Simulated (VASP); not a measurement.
# Quasiparticle energies of MoS2 in VASP

How does the gap of MoS2 change from the starting functional to GW? The cell has space group P6_3/mmc. The start is a cell from a database of measured crystal structures.

Main program and level: VASP 6.6.1; PBE, no spin polarisation; plane waves and PAW (Mo_sv_GW, S_GW), in the first sound run; inputs show where later runs differ.

The database entry behind the starting cell differs from later determinations by our own check (about 0.3 % long), so it need not match the best structure at ambient conditions.

### Step 1. Starting point

It takes space group P6_3/mmc (No. 194, hexagonal). The conventional cell has a = 3.169 Å, b = 3.169 Å, c = 12.324 Å, α = 90.00°, β = 90.00°, γ = 120.00°. Mo has 6 S at 2.41 Å nearest. S has 3 Mo at 2.41 Å nearest. Farther neighbours and most contacts between anions are not listed.

Structure file:

```xyz
6
Lattice="3.1690 0.0000 0.0000 -1.5845 2.7444 0.0000 0.0000 0.0000 12.3240" Properties=species:S:1:pos:R:3 pbc="T T T"
Mo    0.0000    1.8296    3.0810
Mo    1.5845    0.9148    9.2430
S     0.0000    1.8296    7.6779
S     1.5845    0.9148    1.5159
S     0.0000    1.8296   10.8081
S     1.5845    0.9148    4.6461
```

### Step 2. Ground state

The orbitals come from a self-consistent PBE run with a tight EDIFF and a narrow smearing. KPOINTS_OPT adds the bands along a path, which shows whether the mesh holds the band edges.

Input file INCAR:

```
SYSTEM = MoS2
PREC = Accurate
ENCUT = 370
EDIFF = 1E-08
NELM = 100
ISMEAR = 0
SIGMA = 0.01
LREAL = .FALSE.
ALGO = Normal
GGA = PE
NBANDS = 32
LASPH = .TRUE.
LORBIT = 11
LWAVE = .TRUE.
LCHARG = .FALSE.
KPAR = 8
```

Input file POSCAR:

```
MoS2
1.0
    3.1690000000      0.0000000000      0.0000000000
   -1.5845000000      2.7444345046      0.0000000000
    0.0000000000      0.0000000000     12.3240000000
Mo S
2 4
Direct
    0.3333333333      0.6666666667      0.2500000000
    0.6666666667      0.3333333333      0.7500000000
    0.3333333333      0.6666666667      0.6230000000
    0.6666666667      0.3333333333      0.1230000000
    0.3333333333      0.6666666667      0.8770000000
    0.6666666667      0.3333333333      0.3770000000
```

Input file KPOINTS:

```
Automatic mesh
0
Gamma
6 6 2
0 0 0
```

Input file KPOINTS_OPT:

```
Line mode
12
Line-mode
Reciprocal
  0.00000000   0.00000000   0.00000000 GAMMA
  0.50000000   0.00000000   0.00000000 M

  0.50000000   0.00000000   0.00000000 M
  0.33333333   0.33333333   0.00000000 K

  0.33333333   0.33333333   0.00000000 K
  0.00000000   0.00000000   0.00000000 GAMMA

  0.00000000   0.00000000   0.00000000 GAMMA
  0.00000000   0.00000000   0.50000000 A

  0.00000000   0.00000000   0.50000000 A
  0.50000000   0.00000000   0.50000000 L

  0.50000000   0.00000000   0.50000000 L
  0.33333333   0.33333333   0.50000000 H

  0.33333333   0.33333333   0.50000000 H
  0.00000000   0.00000000   0.50000000 A

  0.50000000   0.00000000   0.50000000 L
  0.50000000   0.00000000   0.00000000 M

  0.33333333   0.33333333   0.00000000 K
  0.33333333   0.33333333   0.50000000 H
```

Potentials, in the order of the species: Mo_sv_GW and S_GW (PBE family, release 64).

Launch:

```sh
$ mpirun -np 8 vasp_std
```

The log of the run:

```text
[banner, memory and clock lines left out]
running    8 mpi-ranks, on    1 nodes
 distrk:  each k-point on    1 cores,    8 groups
 distr:  one band on    1 cores,    1 groups

 POSCAR found type information on POSCAR MoS
 POSCAR found :  2 types and       6 ions
|                                                                             |
|           W    W    AA    RRRRR   N    N  II  N    N   GGGG   !!!           |
|           W    W   A  A   R    R  NN   N  II  NN   N  G    G  !!!           |
|           W    W  A    A  R    R  N N  N  II  N N  N  G       !!!           |
|           W WW W  AAAAAA  RRRRR   N  N N  II  N  N N  G  GGG   !            |
|           WW  WW  A    A  R   R   N   NN  II  N   NN  G    G                |
|           W    W  A    A  R    R  N    N  II  N    N   GGGG   !!!           |
|                                                                             |
|     For optimal performance we recommend to set                             |
|       NCORE = 2 up to number-of-cores-per-socket                            |
|     NCORE specifies how many cores store one orbital (NPAR=cpu/NCORE).      |
|     This setting can greatly improve the performance of VASP for DFT.       |
|     The default, NCORE=1 might be grossly inefficient on modern             |
|     multi-core architectures or massively parallel machines. Do your        |
|     Unfortunately you need to use the default for GW and RPA                |
|     calculations (for HF NCORE is supported but not extensively tested      |
|     yet).                                                                   |
|                                                                             |

 LDA part: xc-table for (Slater+PW92), standard interpolation
 POSCAR, INCAR and KPOINTS ok, starting setup
 FFT: planning ... GRIDC
 FFT: planning ... GRID_SOFT
 FFT: planning ... GRID
 WAVECAR not read
 entering main loop
       N       E                     dE             d eps       ncg     rms          rms(c)
DAV:   1     0.364523986198E+03    0.36452E+03   -0.24615E+04  1040   0.122E+03
DAV:   2    -0.210596738547E+02   -0.38558E+03   -0.37773E+03  1352   0.507E+02
DAV:   3    -0.507458556829E+02   -0.29686E+02   -0.29492E+02  1304   0.124E+02
DAV:   4    -0.521247699947E+02   -0.13789E+01   -0.13744E+01  1448   0.301E+01
DAV:   5    -0.521948213373E+02   -0.70051E-01   -0.69963E-01  1520   0.595E+00    0.147E+01
DAV:   6    -0.466310784053E+02    0.55637E+01   -0.51256E+01  1560   0.477E+01    0.728E+00
DAV:   7    -0.451611848331E+02    0.14699E+01   -0.10932E+01  1616   0.232E+01    0.385E+00
DAV:   8    -0.451025283519E+02    0.58656E-01   -0.67609E-01  1352   0.543E+00    0.987E-01
DAV:   9    -0.451087843403E+02   -0.62560E-02   -0.72543E-02  1512   0.162E+00    0.446E-01
DAV:  10    -0.451071397939E+02    0.16445E-02   -0.16657E-02  1560   0.108E+00    0.163E-01
DAV:  11    -0.451070139484E+02    0.12585E-03   -0.32368E-03  1488   0.474E-01    0.710E-02
DAV:  12    -0.451069031373E+02    0.11081E-03   -0.63021E-04  1504   0.183E-01    0.111E-02
DAV:  13    -0.451069118322E+02   -0.86948E-05   -0.53810E-05  1280   0.380E-02    0.890E-03
DAV:  14    -0.451069115467E+02    0.28540E-06   -0.51628E-06  1392   0.181E-02    0.209E-03
DAV:  15    -0.451069118128E+02   -0.26609E-06   -0.74023E-07  1224   0.462E-03    0.653E-04
DAV:  16    -0.451069119172E+02   -0.10439E-06   -0.90094E-08  1200   0.177E-03    0.317E-04
DAV:  17    -0.451069119532E+02   -0.36015E-07   -0.48889E-09   776   0.731E-04    0.148E-04
DAV:  18    -0.451069119645E+02   -0.11293E-07   -0.27288E-09   784   0.481E-04    0.463E-05
DAV:  19    -0.451069119764E+02   -0.11859E-07   -0.89671E-10   768   0.358E-04    0.217E-05
DAV:  20    -0.451069119701E+02    0.62519E-08   -0.44483E-10   784   0.258E-04
   1 F= -.45106912E+02 E0= -.45106912E+02  d E =-.496046E-24
 Start KPOINTS_OPT (optional k-point list driver)
k-point batch [1-14\108]
       N       E                     dE             ncg
DAV:   1    -0.639441424255E+03   -0.13013E+05     1024
DAV:   2    -0.631802998346E+04   -0.56786E+04     1288
DAV:   3    -0.679998611445E+04   -0.48196E+03     1328
DAV:   4    -0.682456915436E+04   -0.24583E+02     1512
DAV:   5    -0.682580971935E+04   -0.12406E+01     1496
DAV:   6    -0.682589922722E+04   -0.89508E-01     1552
DAV:   7    -0.682590723944E+04   -0.80122E-02     1456
DAV:   8    -0.682590822121E+04   -0.98177E-03     1528
DAV:   9    -0.682590839120E+04   -0.16999E-03     1496
DAV:  10    -0.682590841986E+04   -0.28656E-04     1440
DAV:  11    -0.682590842362E+04   -0.37685E-05     1048
DAV:  12    -0.682590842416E+04   -0.54010E-06      824
DAV:  13    -0.682590842426E+04   -0.94102E-07      784
DAV:  14    -0.682590842428E+04   -0.17794E-07      784
DAV:  15    -0.682590842428E+04   -0.32051E-08      784
[...]
k-point batch [99-108\108]
       N       E                     dE             ncg
DAV:   1     0.590651369054E+04   -0.19650E+05      728
DAV:   2     0.226213057608E+04   -0.36444E+04      952
DAV:   3     0.198245125958E+04   -0.27968E+03      888
DAV:   4     0.196545123311E+04   -0.17000E+02     1064
DAV:   5     0.196475589632E+04   -0.69534E+00     1064
DAV:   6     0.196471745629E+04   -0.38440E-01     1080
DAV:   7     0.196471408489E+04   -0.33714E-02     1000
DAV:   8     0.196471373675E+04   -0.34814E-03     1080
DAV:   9     0.196471370263E+04   -0.34126E-04     1008
DAV:  10     0.196471369866E+04   -0.39651E-05      888
DAV:  11     0.196471369815E+04   -0.50617E-06      680
DAV:  12     0.196471369811E+04   -0.39925E-07      632
DAV:  13     0.196471369811E+04   -0.24888E-08      568
 writing wavefunctions
```

It took 35 s on 8 MPI ranks of AMD EPYC 9R45, shared host; peak memory 1.7 GiB; 4.2 min of CPU time.

Lines that name or quote the potential files are left out of all logs, and their timing lines are given in words.

From OUTCAR (step 2):

```text
ion  position               nearest neighbor table
   1  0.333  0.667  0.250-   4 2.41   6 2.41   4 2.41   6 2.41   4 2.41   6 2.41
   2  0.667  0.333  0.750-   3 2.41   5 2.41   3 2.41   5 2.41   3 2.41   5 2.41
   3  0.333  0.667  0.623-   2 2.41   2 2.41   2 2.41
   4  0.667  0.333  0.123-   1 2.41   1 2.41   1 2.41
   5  0.333  0.667  0.877-   2 2.41   2 2.41   2 2.41
   6  0.667  0.333  0.377-   1 2.41   1 2.41   1 2.41

  LATTYP: Found a hexagonal cell.
 ALAT       =     3.1690000000
 C/A-ratio  =     3.8889239508

 Subroutine GETGRP returns: Found 24 space group operations
 (whereof 12 operations were pure point group operations)

The static configuration has the point symmetry D_3d.
 The point group associated with its full space group is D_6h.

 Found     14 irreducible k-points:

   k-points           NKPTS =     14   k-points in BZ     NKDIM =     14   number of bands    NBANDS=     32

   dimension x,y,z NGX =    20 NGY =   20 NGZ =   80
   dimension x,y,z NGXF=    40 NGYF=   40 NGZF=  160

   ENCUT  =  370.0 eV  27.19 Ry    5.21 a.u.   4.97  4.97 19.33*2*pi/ulx,y,z

   NELECT =      52.0000    total number of electrons

 k-points in reciprocal lattice and weights: Automatic mesh
   0.00000000  0.00000000  0.00000000       0.014
   0.16666667 -0.00000000  0.00000000       0.083
   0.33333333 -0.00000000  0.00000000       0.083
   0.50000000 -0.00000000  0.00000000       0.042
   0.16666667  0.16666667  0.00000000       0.083
   0.33333333  0.16666667  0.00000000       0.167
   0.33333333  0.33333333  0.00000000       0.028
   0.00000000  0.00000000  0.50000000       0.014
   0.16666667 -0.00000000  0.50000000       0.083
[...]
0.33333333  0.16666667  0.50000000       0.167
   0.33333333  0.33333333  0.50000000       0.028

 average (electrostatic) potential at core
       1 -99.9671       2 -99.9671       3 -87.7891       4 -87.7891       5 -87.7891
       6 -87.7891

 E-fermi :   7.5325

 k-point     1 :       0.0000    0.0000    0.0000
  band No.  band energies     occupation
    ...
     22       5.3325      2.00000
     23       5.3325      2.00000
     24       6.2779      2.00000
     25       6.3170      2.00000
     26       7.4643      2.00000
     27       9.5602      0.00000
     28       9.5652      0.00000
     29       9.5875      0.00000
     30       9.5894      0.00000
     31       9.7314      0.00000
    ...

 k-point     2 :       0.1667   -0.0000    0.0000
  band No.  band energies     occupation
    ...
     22       4.7832      2.00000
     23       5.4056      2.00000
     24       6.2773      2.00000
     25       6.2986      2.00000
     26       6.6929      2.00000
     27       8.9519      0.00000
     28       9.3154      0.00000
     29       9.3255      0.00000
     30       9.5197      0.00000
     31       9.5359      0.00000
    ...

 k-point     3 :       0.3333   -0.0000    0.0000
  band No.  band energies     occupation
    ...
     22       5.3893      2.00000
     23       5.4219      2.00000
     24       5.5068      2.00000
     25       5.6666      2.00000
     26       5.9228      2.00000
     27       8.8542      0.00000
     28       8.9528      0.00000
     29       9.1085      0.00000
     30       9.5654      0.00000
     31       9.9187      0.00000
    ...

  Total        1.2039757      1.2039757      1.5285772      0.0000000      0.0000000      0.0000000
  in kB       17.9970575     17.9970575     22.8492086      0.0000000      0.0000000      0.0000000
  external PRESSURE =      19.6144412 kB  Pullay stress =       0.0000000 kB

  energy-cutoff  :      370.00
  volume of cell :      107.18
      direct lattice vectors                 reciprocal lattice vectors
     3.169000000  0.000000000  0.000000000     0.315556958  0.182186895  0.000000000
    -1.584500000  2.744434505  0.000000000     0.000000000  0.364373789  0.000000000
     0.000000000  0.000000000 12.324000000     0.000000000  0.000000000  0.081142486

 POSITION                                       TOTAL-FORCE (eV/Angst)
 -----------------------------------------------------------------------------------
     -0.00000      1.82962      3.08100        -0.000000      0.000000     -0.000000
      1.58450      0.91481      9.24300        -0.000000     -0.000000     -0.000000
     -0.00000      1.82962      7.67785        -0.000000      0.000000      0.034328
      1.58450      0.91481      1.51585         0.000000      0.000000      0.034328
     -0.00000      1.82962     10.80815        -0.000000      0.000000     -0.034328
      1.58450      0.91481      4.64615         0.000000     -0.000000     -0.034328
 -----------------------------------------------------------------------------------
    total drift:                               -0.000000      0.000000     -0.000000

  FREE ENERGIE OF THE ION-ELECTRON SYSTEM (eV)
  ---------------------------------------------------
  free  energy   TOTEN  =       -45.1069119701 eV

  energy  without entropy=      -45.1069119701  energy(sigma->0) =      -45.10691197

 total charge
# of ion       s       p       d       f       tot
--------------------------------------------------
    1        2.108   6.046   3.045   0.029  11.228
    2        2.108   6.046   3.045   0.029  11.228
    3        1.355   2.302   0.071   0.000   3.728
    4        1.355   2.302   0.071   0.000   3.728
    5        1.355   2.302   0.071   0.000   3.728
    6        1.355   2.302   0.071   0.000   3.728
--------------------------------------------------
tot          9.636  21.300   6.374   0.058  37.368

[... 3 further parts left out ...]
```

This step gave:

| Property | Result |
| --- | --- |
| free energy (TOTEN) | -45.11 eV |
| Fermi energy | 7.532 eV |
| pressure | 1.961 GPa |
| least gap on mesh and path | 0.8755 eV |
| least direct gap on mesh and path | 1.654 eV |

The highest empty bands on the path are converged less tightly, to about 0.1 eV. The electronic bands at the labelled points (eV, zero at the valence-band top; v1 is the highest filled band, c1 the lowest empty one):

```csv
point,v4,v3,v2,v1,c1,c2,c3,c4
Γ,-2.13,-1.19,-1.15,0.00,2.10,2.10,2.12,2.17
0.45 of the way,-2.22,-1.48,-1.37,-1.24,1.23,1.65,1.87,1.98
M,-1.73,-1.53,-1.40,-1.28,1.60,1.64,2.00,2.26
0.45 of the way,-2.74,-2.34,-1.11,-0.93,1.48,1.60,2.23,2.43
K,-2.70,-2.70,-0.77,-0.61,1.05,1.05,1.84,2.83
0.45 of the way,-1.83,-1.75,-1.49,-1.47,0.88,1.65,1.77,1.86
Γ,-2.13,-1.19,-1.15,0.00,2.10,2.10,2.12,2.13
0.55 of the way,-2.14,-1.90,-0.59,-0.08,2.10,2.10,2.11,2.12
A,-2.15,-2.15,-0.27,-0.27,2.10,2.10,2.11,2.21
0.55 of the way,-2.14,-2.14,-1.49,-1.49,1.57,1.57,1.64,1.64
L,-1.63,-1.63,-1.33,-1.33,1.62,1.62,2.14,2.14
0.45 of the way,-2.58,-2.58,-1.01,-1.01,1.54,1.54,2.29,2.29
H,-2.87,-2.87,-0.70,-0.70,1.05,1.05,2.30,2.30
0.55 of the way,-1.69,-1.69,-1.40,-1.40,1.26,1.26,1.79,1.79
A,-2.15,-2.15,-0.27,-0.27,2.10,2.10,2.11,2.17
jump to L,-1.63,-1.63,-1.33,-1.33,1.62,1.62,2.14,2.14
0.45 of the way,-1.70,-1.57,-1.37,-1.29,1.61,1.64,2.05,2.22
M,-1.73,-1.53,-1.40,-1.28,1.60,1.64,2.00,2.26
jump to K,-2.70,-2.70,-0.77,-0.61,1.05,1.05,1.84,2.83
0.45 of the way,-2.76,-2.76,-0.75,-0.63,1.05,1.05,1.95,2.71
H,-2.87,-2.87,-0.70,-0.70,1.05,1.05,2.30,2.30
```

Of the projections kept (Mo, S), the largest for each band there; the rest of the weight can lie on other orbitals:

```csv
point,v4,v3,v2,v1,c1,c2,c3,c4
Γ,Mo 0.56,S 0.95,Mo 0.80,Mo 0.65,S 0.54,S 0.54,S 0.56,S 0.57
M,S 0.87,S 0.85,Mo 0.57,Mo 0.66,Mo 0.95,Mo 0.94,Mo 0.90,Mo 0.89
K,S 0.71,S 0.71,Mo 0.83,Mo 0.80,Mo 0.90,Mo 0.90,Mo 0.70,Mo 0.76
Γ,Mo 0.56,S 0.95,Mo 0.80,Mo 0.65,S 0.54,S 0.54,S 0.56,S 0.56
A,Mo 0.55,Mo 0.55,Mo 0.59,Mo 0.59,S 0.55,S 0.55,S 0.55,S 0.59
L,S 0.86,S 0.86,Mo 0.62,Mo 0.62,Mo 0.95,Mo 0.95,Mo 0.89,Mo 0.89
```

The cell has a gap of 0.876 eV on mesh and path. Spin-orbit coupling is left out, which can shift or reorder these edges.

### Step 3. Empty bands

ALGO = Exact makes the empty bands from the converged ground state in one step. LOPTICS writes the k-derivatives of the orbitals (WAVEDER), which give the long-wavelength limit of the screening.

Input file INCAR:

```
SYSTEM = MoS2
PREC = Accurate
ENCUT = 370
ISMEAR = 0
SIGMA = 0.01
LREAL = .FALSE.
GGA = PE
NBANDS = 176
LASPH = .TRUE.
ALGO = Exact
NELM = 1
LWAVE = .TRUE.
LCHARG = .FALSE.
LOPTICS = .TRUE.
NEDOS = 1000
CSHIFT = 0.1
```

POSCAR is that of step 2.

KPOINTS is that of step 2.

Launch:

```sh
$ mpirun -np 8 vasp_std
```

The log of the run:

```text
[banner, memory and clock lines left out]
running    8 mpi-ranks, on    1 nodes
 distrk:  each k-point on    8 cores,    1 groups
 distr:  one band on    1 cores,    8 groups

 POSCAR found type information on POSCAR MoS
 POSCAR found :  2 types and       6 ions
 [... a notice as in an earlier step ...]

 LDA part: xc-table for (Slater+PW92), standard interpolation
 found WAVECAR, reading the header
  number of bands has changed, file:    32 present:   176
  trying to continue reading WAVECAR, but it might fail
 POSCAR, INCAR and KPOINTS ok, starting setup
 FFT: planning ... GRIDC
 FFT: planning ... GRID_SOFT
 FFT: planning ... GRID
 reading WAVECAR
 random initialization beyond band           32
 the WAVECAR file was read successfully
 initial charge from wavefunction
 entering main loop
       N       E                     dE             d eps       ncg     rms          rms(c)
DIA:   1    -0.451069119705E+02   -0.45107E+02    0.00000E+00     0   0.000E+00
   1 F= -.45106912E+02 E0= -.45106912E+02  d E =-.112501-109
 writing wavefunctions
 optical routines
 imaginary and real dielectric function
 recalculating local potential from charge density
 direction            1
 direction            2
 direction            3
```

Elapsed: 27 s, on 8 MPI ranks; peak memory 2 GiB; 3.2 min of CPU time.

Parts of OUTCAR (step 3):

```text
 Found     14 irreducible k-points:

   k-points           NKPTS =     14   k-points in BZ     NKDIM =     14   number of bands    NBANDS=    176

   NELECT =      52.0000    total number of electrons

 E-fermi :   7.6205

 k-point     1 :       0.0000    0.0000    0.0000
  band No.  band energies     occupation
    ...
     22       5.3325      2.00000
     23       5.3325      2.00000
     24       6.2779      2.00000
     25       6.3170      2.00000
     26       7.4643      2.00000
     27       9.5597      0.00000
     28       9.5597      0.00000
     29       9.5874      0.00000
     30       9.5874      0.00000
     31       9.7266      0.00000
    ...

 k-point     2 :       0.1667   -0.0000    0.0000
  band No.  band energies     occupation
    ...
     22       4.7832      2.00000
     23       5.4056      2.00000
     24       6.2773      2.00000
     25       6.2986      2.00000
     26       6.6929      2.00000
     27       8.9519      0.00000
     28       9.3154      0.00000
     29       9.3254      0.00000
     30       9.5196      0.00000
     31       9.5354      0.00000
    ...

  Total        1.2037713      1.2037713      1.5280322      0.0000000      0.0000000     -0.0000000
  in kB       17.9940025     17.9940025     22.8410615      0.0000000      0.0000000     -0.0000000
  external PRESSURE =      19.6096888 kB  Pullay stress =       0.0000000 kB

 POSITION                                       TOTAL-FORCE (eV/Angst)
 -----------------------------------------------------------------------------------
     -0.00000      1.82962      3.08100        -0.000000      0.000000      0.000000
      1.58450      0.91481      9.24300         0.000000     -0.000000      0.000000
     -0.00000      1.82962      7.67785         0.000000     -0.000000      0.034317
      1.58450      0.91481      1.51585         0.000000     -0.000000      0.034317
     -0.00000      1.82962     10.80815        -0.000000     -0.000000     -0.034317
      1.58450      0.91481      4.64615         0.000000     -0.000000     -0.034317
 -----------------------------------------------------------------------------------
    total drift:                               -0.000000      0.000000     -0.000000

  FREE ENERGIE OF THE ION-ELECTRON SYSTEM (eV)
  ---------------------------------------------------
  free  energy   TOTEN  =       -45.1069119705 eV

  energy  without entropy=      -45.1069119705  energy(sigma->0) =      -45.10691197

 plasma frequency squared (from intraband transitions) (eV^2)
  --------------------------------------------------------------------------------------
       0.000      -0.000       0.000
      -0.000       0.000      -0.000
       0.000      -0.000       0.000

[... 13 parts as in an earlier step ...]
```

The gap is read on the k-mesh alone, so it is an upper bound where the band edges lie off the mesh.

A gap read on the k-mesh alone can miss the band edges.

Numbers from this step:

* gap on the k-mesh: 0.8848 eV
* least direct gap on the k-mesh: 1.654 eV

WAVECAR now holds 176 bands for 52 electrons. Its independent-particle dielectric tensor has xx, yy, zz = 16.6, 16.6, 10.0 on this mesh, which isn't tested for convergence in mesh or bands and lacks local fields.

(Continued in part 2 of 4.)

[Lines on the potential files, build, host, timing and source positions are cut from VASP's logs without a mark.]

[Logs are printed without paths, hosts, clocks, repeated set-up lines and the standing remarks that a program may print on its own settings, such as how far it seeks lower states.]

[Hosts, paths, dates, database ids (printed as entryN), source tags and the programs' standing remarks are cut or masked in the printed files.]

[Pressures printed for these runs are not shown converged in the cutoff: they can be off by several GPa and have the wrong sign.]

[In band tables of VASP the shares of atoms and orbitals are scaled to a sum of 1 inside the atoms' spheres.]
